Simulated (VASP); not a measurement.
# TeAs (I4mm) in VASP: further runs

TeAs is run at these levels: r2SCAN; tasks: single point.

Everything below comes from runs of VASP 6.6.1. Logs are shortened: lines on timing, memory, paths and dates and some standing lists are left out, and cuts for length are marked.

### 1 The cell of the first run

It takes space group I4mm (No. 107, tetragonal). Conventional cell: a = 4.197 Å, b = 4.197 Å, c = 5.935 Å, α = 90.00°, β = 90.00°, γ = 90.00°. Within 3.3 Å of Te (site symmetry 4mm) lie 5 As at 2.47 to 3.01 Å. As (site symmetry 4mm) has 5 Te at 2.47 to 3.01 Å within 3.3 Å.

### 2 Single point, r2SCAN

POSCAR

```
TeAs
1.0
    0.0000000000      2.9676670000      2.9676670000
    2.9676670000      0.0000000000      2.9676670000
    2.9676670000      2.9676670000      0.0000000000
Te As
1 1
Direct
    0.5842412575      0.5842412575      0.4157587425
    0.0000000000      0.0000000000      0.0000000000
```

INCAR.step1

```
PREC = Accurate ; ENCUT = 520
ISMEAR = 0 ; SIGMA = 0.15
LREAL = F ; LASPH = T
NELM = 60 ; NBANDS = 12
GGA = PE ; ALGO = Normal
EDIFF = 1E-4 ; LWAVE = T
LCHARG = F
```

INCAR.step2

```
PREC = Accurate ; ENCUT = 520
EDIFF = 1E-6 ; ISMEAR = 0
SIGMA = 0.15 ; LREAL = F
LASPH = T ; NELM = 60
ALGO = Normal ; ISIF = 2
LWAVE = F ; LCHARG = F
METAGGA = R2SCAN ; LMIXTAU = T
NBANDS = 12 ; ISTART = 1
```

KPOINTS

```
regular mesh
0
Gamma
  14 14 14
```

Potentials or basis: VASP PAW PBE potentials, release 64 (Te, As).

Launch:

```console
$ cat potpaw_PBE.64/Te/POTCAR potpaw_PBE.64/As/POTCAR > POTCAR
$ cp INCAR.step1 INCAR
$ mpirun -np 1 vasp_std > vasp.out
$ cp INCAR.step2 INCAR
$ mpirun -np 1 vasp_std > vasp.out
```

OUTCAR:

```text
PREC = Accurate
   ENCUT = 520
   EDIFF = 1E-6
   ISMEAR = 0
   LREAL = F
   LASPH = T
   NELM = 60
   ISIF = 2
   METAGGA = R2SCAN
   ISTART = 1

 ion  position               nearest neighbor table
   1  0.584  0.584  0.416-   2 2.47   2 3.01   2 3.01   2 3.01   2 3.01
   2  0.000  0.000  0.000-   1 2.47   1 3.01   1 3.01   1 3.01   1 3.01

  LATTYP: Found a face centered cubic cell.
 ALAT       =     5.9353340000

  Lattice vectors:

 A1 = (   0.0000000000,   2.9676670000,   2.9676670000)
 A2 = (   2.9676670000,   0.0000000000,   2.9676670000)
 A3 = (   2.9676670000,   2.9676670000,   0.0000000000)

Analysis of symmetry for initial positions (statically):
=====================================================================
 Subroutine PRICEL returns:
 Original cell was already a primitive cell.

 Routine SETGRP: Setting up the symmetry group for a
 face centered cubic supercell.

 Subroutine GETGRP returns: Found  8 space group operations
 (whereof  8 operations were pure point group operations)
 out of a pool of 48 trial point group operations.

The static configuration has the point symmetry C_4v.

Analysis of symmetry for dynamics (positions and initial velocities):
=====================================================================
 Subroutine PRICEL returns:
 Original cell was already a primitive cell.

 Routine SETGRP: Setting up the symmetry group for a
 face centered cubic supercell.

 Subroutine GETGRP returns: Found  8 space group operations
 (whereof  8 operations were pure point group operations)
 out of a pool of 48 trial point group operations.

The dynamic configuration has the point symmetry C_4v.

 Subroutine INISYM returns: Found  8 space group operations
 (whereof  8 operations are pure point group operations),
 and found     1 'primitive' translations

----------------------------------------------------------------------------------------

                                     Primitive cell

  volume of cell :      52.2728

  direct lattice vectors                    reciprocal lattice vectors
     0.000000000  2.967667000  2.967667000    -0.168482515  0.168482515  0.168482515
     2.967667000  0.000000000  2.967667000     0.168482515 -0.168482515  0.168482515
     2.967667000  2.967667000  0.000000000     0.168482515  0.168482515 -0.168482515

  length of vectors
     4.196914920  4.196914920  4.196914920     0.291820276  0.291820276  0.291820276

  position of ions in fractional coordinates (direct lattice)
     0.584241257  0.584241257  0.415758743
     0.000000000  0.000000000  0.000000000

  ion indices of the primitive-cell ions
   primitive index   ion index
                 1           1
                 2           2

----------------------------------------------------------------------------------------

 KPOINTS: regular mesh

Automatic generation of k-mesh.
 Grid dimensions read from file:
 generate k-points for:   14   14   14

 Generating k-lattice:

  Cartesian coordinates                     Fractional coordinates (reciprocal lattice)
    -0.012034465  0.012034465  0.012034465     0.071428571  0.000000000  0.000000000
     0.012034465 -0.012034465  0.012034465     0.000000000  0.071428571  0.000000000
     0.012034465  0.012034465 -0.012034465     0.000000000  0.000000000  0.071428571

  Length of vectors
     0.020844305  0.020844305  0.020844305

  Shift w.r.t. Gamma in fractional coordinates (k-lattice)
     0.000000000  0.000000000  0.000000000

 Subroutine IBZKPT returns following result:
 ===========================================

 Found    244 irreducible k-points:

 Following reciprocal coordinates:
            Coordinates               Weight
  0.000000  0.000000  0.000000      1.000000
  0.071429  0.000000  0.000000      8.000000
  0.142857  0.000000  0.000000      8.000000
  0.214286  0.000000  0.000000      8.000000
  0.285714  0.000000  0.000000      8.000000
  0.357143  0.000000  0.000000      8.000000
[... 16 lines left out ...]
 -0.428571  0.071429  0.000000      8.000000
  0.000000 -0.428571  0.071429     16.000000
 [... further k-points ...]
   k-points           NKPTS =    244   k-points in BZ     NKDIM =    244   number of bands    NBANDS=     12
   number of dos      NEDOS =    301   number of ions     NIONS =      2
   total plane-waves  NPLWV =  32768
   dimension x,y,z NGX =    32 NGY =   32 NGZ =   32
   dimension x,y,z NGXF=    64 NGYF=   64 NGZF=   64
   ions per type =               1   1
   NGX,Y,Z   is equivalent  to a cutoff of  12.68, 12.68, 12.68 a.u.
   NGXF,Y,Z  is equivalent  to a cutoff of  25.35, 25.35, 25.35 a.u.
 SYSTEM =  unknown system
   PREC   = accura    normal or accurate (medium, high low for compatibility)
   ISTART =      1    job   : 0-new  1-cont  2-samecut
   ICHARG =      0    charge: 1-file 2-atom 10-const
   ISPIN  =      1    spin polarized calculation?
   LNONCOLLINEAR =      F non collinear calculations
   LSORBIT =      F    spin-orbit coupling
   LASPH  =      T    aspherical Exc in radial PAW
   ENCUT  =  520.0 eV  38.22 Ry    6.18 a.u.   7.80  7.80  7.80*2*pi/ulx,y,z
   NELM   =     60;   NELMIN=  2; NELMDL=  0     # of ELM steps
   EDIFF  = 0.1E-05   stopping-criterion for ELM
   LREAL  =      F    real-space projection
   EDIFFG = 0.1E-04   stopping-criterion for IOM
   NSW    =      0    number of steps for IOM
   IBRION =     -1    ionic relax: 0-MD 1-quasi-New 2-CG
   NFREE  =      0    steps in history (QN), initial steepest desc. (CG)
   ISIF   =      2    stress and relaxation
   ISYM   =      2    0-nonsym 1-usesym 2-fastsym
   POTIM  = 0.5000    time-step for ionic-motion
   TEBEG  =    0.0;   TEEND  =   0.0 temperature during run
   PSTRESS=    0.0 pullay stress
   NELECT =      11.0000    total number of electrons
   NUPDOWN=      -1.0000    fix difference up-down
   EMIN   =  10.00;   EMAX   =-10.00  energy-range for DOS
   EFERMI =   0.00;   METHOD = LEGACY
   ISMEAR =     0;   SIGMA  =   0.15  broadening in eV -4-tet -1-fermi 0-gaus
   EFERMI_NEDOS =   21; number of points for ismear=-14 and -15
   IALGO  =     38    algorithm
   IMIX   =      4    mixing-type and parameters
     AMIX     =   0.40;   BMIX     =  1.00
     AMIX_MAG =   1.60;   BMIX_MAG =  1.00
  volume/ion in A,a.u.               =      26.14       176.38
  Fermi-wavevector in a.u.,A,eV,Ry     =   0.973749  1.840120 12.900881  0.948188
  Thomas-Fermi vector in A             =   2.104154
   LORBIT       =      0    0 simple, 1 ext, 2 COOP (PROOUT), +10 PAW based schemes
   METAGGA = R2SCAN    functional components
   LHFCALC =     F    Hartree Fock is set to
   AEXX    =    0.0000 exact exchange contribution
   IVDW    =     0    specifies the selected vdW correction
   LEPSILON=     F    determine dielectric tensor
   LRPA    =     F    only Hartree local field effects (RPA)
 non-spin polarized calculation
 Gauss-broadening in eV      SIGMA  =   0.15
  energy-cutoff  :      520.00
  volume of cell :       52.27
 maximum number of plane-waves:      1423
   NGX = 15   NGY = 15   NGZ = 15

 number of electron      11.0000001 magnetization

 Free energy of the ion-electron system (eV)
  ---------------------------------------------------
  ext. energy  EPLUGINS =         0.00000000
  ---------------------------------------------------
  free energy    TOTEN  =       -39.44057795 eV

  energy without entropy =      -39.42688815  energy(sigma->0) =      -39.43373305

 E-fermi :   6.7530     XC(G=0): -10.1665

 val. band max:        6.7468069357   @ k =  -0.4286   0.1429   0.0000
 cond. band min:       6.7551962514   @ k =   0.1429   0.0714   0.4286
 fundamental gap:      0.0083893157
 Fermi energy:         6.7529944396

 k-point     1 :       0.0000    0.0000    0.0000
  band No.  band energies     occupation
      1      -8.9246      2.00000
      2      -0.5730      2.00000
      3       2.5617      2.00000
      4       3.9487      2.00000
      5       3.9487      2.00000
      6       7.2821      0.00000
      7       7.2821      0.00000
      8       9.5736      0.00000
      9      11.9492      0.00000
     10      12.7947      0.00000
     11      12.7947      0.00000
     12      13.7511      0.00000

 k-point     2 :       0.0714    0.0000    0.0000
  band No.  band energies     occupation
      1      -8.8698      2.00000
      2      -0.8089      2.00000
      3       2.6072      2.00000
      4       3.9389      2.00000
      5       4.0011      2.00000
      6       7.2138      0.00001
      7       7.2763      0.00000
      8       9.3918      0.00000
      9      11.9724      0.00000
     10      12.4873      0.00000
     11      12.5578      0.00000
     12      14.3050      0.00000

 k-point     3 :       0.1429    0.0000    0.0000
  band No.  band energies     occupation
      1      -8.7071      2.00000
      2      -1.4100      2.00000
      3       2.6859      2.00000
      4       3.9169      2.00000
      5       4.1236      2.00000
      6       7.0064      0.01688
      7       7.2382      0.00000
      8       8.9641      0.00000
      9      11.8636      0.00000
     10      12.4001      0.00000
     11      12.4344      0.00000
     12      15.3722      0.00000

 k-point     4 :       0.2143    0.0000    0.0000
  band No.  band energies     occupation
      1      -8.4422      2.00000
      2      -2.1962      2.00000
      3       2.7404      2.00000
      4       3.9004      2.00000
      5       4.2447      2.00000
      6       6.6797      1.51068
      7       7.1193      0.00055
      8       8.4723      0.00000
      9      11.8213      0.00000
     10      12.6709      0.00000
     11      12.8120      0.00000
     12      16.6486      0.00000

 k-point     5 :       0.2857    0.0000    0.0000
  band No.  band energies     occupation
      1      -8.0881      2.00000
      2      -3.0360      2.00000
      3       2.7715      2.00000
      4       3.9058      2.00000
      5       4.3233      2.00000
      6       6.2965      1.99998
      7       6.9126      0.13243
      8       8.0172      0.00000
      9      12.1758      0.00000
     10      13.2463      0.00000
     11      13.4868      0.00000
     12      17.7503      0.00000
[... 228 lines left out ...]
      1      -7.0642      2.00000
      2      -4.7167      2.00000
      3       2.3874      2.00000
      4       3.6756      2.00000
      5       4.5174      2.00000
      6       5.9988      2.00000
      7       6.3585      1.99980
      8       7.8904      0.00000
      9      13.9246      0.00000
     10      15.5665      0.00000
     11      16.2419      0.00000
     12      16.3454      0.00000

 k-point    22 :       0.0000    0.5000    0.0714
  band No.  band energies     occupation
      1      -7.0932      2.00000
      2      -4.6680      2.00000
      3       2.5363      2.00000
      4       3.7505      2.00000
      5       4.0121      2.00000
      6       6.0687      2.00000
      7       6.7382      1.11125
      8       7.6631      0.00000
      9      13.7779      0.00000
     10      15.5798      0.00000
     11      16.2452      0.00000
     12      16.6059      0.00000

 k-point    23 :      -0.4286    0.0714    0.0000
  band No.  band energies     occupation
      1      -7.1512      2.00000
      2      -4.5804      2.00000
      3       2.1988      2.00000
      4       3.9282      2.00000
      5       4.6855      2.00000
      6       5.7123      2.00000
      7       6.3045      1.99998
      8       8.0598      0.00000
      9      13.5900      0.00000
     10      15.0089      0.00000
     11      16.1073      0.00000
     12      16.7403      0.00000

 k-point    24 :       0.0000   -0.4286    0.0714
  band No.  band energies     occupation
      1      -7.1456      2.00000
      2      -4.6026      2.00000
      3       2.6234      2.00000
      4       3.5717      2.00000
      5       4.1611      2.00000
      6       6.0417      2.00000
      7       6.7732      0.84855
      8       7.6630      0.00000
      9      13.8479      0.00000
     10      15.2347      0.00000
     11      15.8351      0.00000
     12      16.5056      0.00000

 [... further k-points ...]

------------------------ aborting loop because EDIFF is reached ----------------------------------------

  FORCE on cell =-STRESS in cart. coord.  units (eV):
  Direction    XX          YY          ZZ          XY          YZ          ZX
  --------------------------------------------------------------------------------------
  -------------------------------------------------------------------------------------
  Total        1.7015111      1.7015111      2.8343309      0.0000000      0.0000000      0.0000000
  in kB       52.1518692     52.1518692     86.8731643      0.0000000      0.0000000      0.0000000
  external PRESSURE =      63.7256343 kB  Pullay stress =       0.0000000 kB

 VOLUME and BASIS-vectors are now :
 -----------------------------------------------------------------------------
  energy-cutoff  :      520.00
  volume of cell :       52.27
      direct lattice vectors                 reciprocal lattice vectors
     0.000000000  2.967667000  2.967667000    -0.168482515  0.168482515  0.168482515
     2.967667000  0.000000000  2.967667000     0.168482515 -0.168482515  0.168482515
     2.967667000  2.967667000  0.000000000     0.168482515  0.168482515 -0.168482515

 POSITION                                       TOTAL-FORCE (eV/Angst)
 -----------------------------------------------------------------------------------
      2.96767      2.96767      3.46767         0.000000      0.000000     -1.955004
      0.00000      0.00000      0.00000         0.000000      0.000000      1.955004
 -----------------------------------------------------------------------------------
    total drift:                                0.000001      0.000001      0.000178

  FREE ENERGIE OF THE ION-ELECTRON SYSTEM (eV)
  ---------------------------------------------------
  free  energy   TOTEN  =       -39.4405779538 eV

  energy  without entropy=      -39.4268881509  energy(sigma->0) =      -39.43373305
```

Wall time 4.9 min (1 thread of Intel Xeon 6975P-C, shared host); peak memory 0.31 GiB.

What came out:

- Free energy: -39.4406 eV
- Pressure: 6.4 GPa
- Largest force: 1.955 eV/Å

Forces in eV/Å, atoms in the order of the input:
```
Te   0.000  0.000 -1.955
As   0.000  0.000  1.955
```

Stress tensor (GPa, compression positive):
```
5.22 0.00 0.00
0.00 5.22 0.00
0.00 0.00 8.69
```

Levels at points of the mesh, in eV from the Fermi level:
| k point | band 1 | band 2 | band 3 | band 4 | band 5 | band 6 | band 7 | band 8 | band 9 | band 10 |
| --- | --- | --- | --- | --- | --- | --- | --- | --- | --- | --- |
| (0.00, 0.00, 0.00) | -15.68 | -7.33 | -4.19 | -2.80 | -2.80 | 0.53 | 0.53 | 2.82 | 5.20 | 6.04 |
| (0.50, 0.00, 0.00) | -13.85 | -11.49 | -3.94 | -2.75 | -2.37 | -1.18 | -0.29 | 0.57 | 7.54 | 9.35 |
| (0.50, 0.50, 0.00) | -12.62 | -12.00 | -5.99 | -5.18 | -5.18 | 2.13 | 4.00 | 4.00 | 6.51 | 9.16 |
| (0.00, 0.50, 0.50) | -13.68 | -9.97 | -7.17 | -5.24 | -4.70 | 0.06 | 4.74 | 5.50 | 5.58 | 9.09 |

Caveat: the cell differs from its parent crystal (all Te atoms moved -0.500 Å, as atom 1 towards its neighbour atom 2 (As) at 2.968 Å); the PAW data sets were made with another functional, which shifts forces and pressure a little; spin-orbit coupling is left out, which moves the levels of the heavy elements.

### 3 Single point, r2SCAN

Changes to POSCAR since step 2:

```diff
@@ -8,3 +8,3 @@
 Direct
-    0.5842412575      0.5842412575      0.4157587425
+    0.4368190569      0.4368190569      0.5631809431
     0.0000000000      0.0000000000      0.0000000000
```

INCAR.step1

```
ALGO = Normal ; EDIFF = 1E-4
ENCUT = 520 ; GGA = PE
ISMEAR = 0 ; LASPH = True
LCHARG = False ; LREAL = False
LWAVE = True ; NBANDS = 12
NELM = 100 ; PREC = Accurate
SIGMA = 0.15
```

INCAR.step2

```
ALGO = Normal ; EDIFF = 1E-7
ENCUT = 520 ; ISIF = 2
ISMEAR = 0 ; ISTART = 1
LASPH = True ; LCHARG = True
LELF = True ; LMIXTAU = True
LREAL = False ; LVHAR = True
LWAVE = False ; METAGGA = R2SCAN
NBANDS = 12 ; NELM = 100
PREC = Accurate ; SIGMA = 0.15
```

KPOINTS

```
k-points
0
Gamma
  14 14 14
```

Potentials or basis: VASP PAW PBE potentials, release 64 (Te, As).

Launch:

```console
$ cat potpaw_PBE.64/Te/POTCAR potpaw_PBE.64/As/POTCAR > POTCAR
$ cp INCAR.step1 INCAR
$ mpirun -np 1 vasp_std > vasp.out
$ cp INCAR.step2 INCAR
$ mpirun -np 1 vasp_std > vasp.out
```

OUTCAR:

```text
EDIFF = 1E-7
   ENCUT = 520
   ISIF = 2
   ISMEAR = 0
   ISTART = 1
   LASPH = True
   LREAL = False
   METAGGA = R2SCAN
   NELM = 100
   PREC = Accurate

 ion  position               nearest neighbor table
   1  0.437  0.437  0.563-   2 2.59   2 2.99   2 2.99   2 2.99   2 2.99
   2  0.000  0.000  0.000-   1 2.59   1 2.99   1 2.99   1 2.99   1 2.99

  LATTYP: Found a face centered cubic cell.
 ALAT       =     5.9353340000

  Lattice vectors:

 A1 = (   0.0000000000,   2.9676670000,   2.9676670000)
[... 536 lines left out ...]
      6       5.9041      2.00000
      7       6.4548      1.95675
      8       7.2399      0.00000
      9      14.0336      0.00000
     10      15.2883      0.00000
     11      15.7701      0.00000
     12      16.6671      0.00000

 [... further k-points ...]
[... 5 lines left out ...]
  --------------------------------------------------------------------------------------
  -------------------------------------------------------------------------------------
  Total        1.0218725      1.0218725      1.0361651      0.0000000     -0.0000000      0.0000000
  in kB       31.3207227     31.3207227     31.7587966      0.0000000     -0.0000000      0.0000000
  external PRESSURE =      31.4667474 kB  Pullay stress =       0.0000000 kB

 VOLUME and BASIS-vectors are now :
 -----------------------------------------------------------------------------
  energy-cutoff  :      520.00
  volume of cell :       52.27
      direct lattice vectors                 reciprocal lattice vectors
     0.000000000  2.967667000  2.967667000    -0.168482515  0.168482515  0.168482515
     2.967667000  0.000000000  2.967667000     0.168482515 -0.168482515  0.168482515
     2.967667000  2.967667000  0.000000000     0.168482515  0.168482515 -0.168482515

 POSITION                                       TOTAL-FORCE (eV/Angst)
 -----------------------------------------------------------------------------------
      2.96767      2.96767      2.59267         0.000000      0.000000      1.080130
      0.00000      0.00000      0.00000         0.000000      0.000000     -1.080130
 -----------------------------------------------------------------------------------
    total drift:                               -0.000000     -0.000000     -0.000120

  FREE ENERGIE OF THE ION-ELECTRON SYSTEM (eV)
  ---------------------------------------------------
  free  energy   TOTEN  =       -39.6225342130 eV

  energy  without entropy=      -39.6090163435  energy(sigma->0) =      -39.61577528
```

OSZICAR.step1:

```text
N       E                     dE             d eps       ncg     rms          rms(c)
DAV:   1     0.300738170752E+02    0.30074E+02   -0.42679E+03  5856   0.724E+02
DAV:   2    -0.574477904699E+01   -0.35819E+02   -0.34102E+02  8020   0.113E+02
DAV:   3    -0.741435870189E+01   -0.16696E+01   -0.16526E+01  7436   0.241E+01
DAV:   4    -0.743112096576E+01   -0.16762E-01   -0.16758E-01  6780   0.294E+00
DAV:   5    -0.743139790687E+01   -0.27694E-03   -0.27694E-03  7396   0.396E-01    0.885E+00
DAV:   6    -0.739923696905E+01    0.32161E-01   -0.10852E-01  6540   0.127E+00    0.534E+00
DAV:   7    -0.739843529468E+01    0.80167E-03   -0.36468E-02  7216   0.941E-01    0.109E+00
DAV:   8    -0.739798748576E+01    0.44781E-03   -0.64154E-03  6516   0.393E-01    0.208E-01
DAV:   9    -0.739799010929E+01   -0.26235E-05   -0.47514E-04  7156   0.137E-01
   1 F= -.73979901E+01 E0= -.73906278E+01  d E =-.147247E-01
```

It took 5.2 min on 1 thread of Intel Xeon 6975P-C, shared host; peak memory 0.32 GiB.

Results:

```yaml
Free_energy: -39.6225 eV
Pressure: 3.1 GPa
Largest_force: 1.080 eV/Å
```

Forces in eV/Å, atoms in the order of the input:
```
Te   0.000  0.000  1.080
As   0.000  0.000 -1.080
```

Caveat: the cell differs from its parent crystal (all Te atoms moved +0.375 Å, as atom 1 towards its neighbour atom 2 (As) at 2.968 Å); the PAW data sets were made with another functional, which shifts forces and pressure a little; spin-orbit coupling is left out, which moves the levels of the heavy elements.

[end of part 1 of 2]
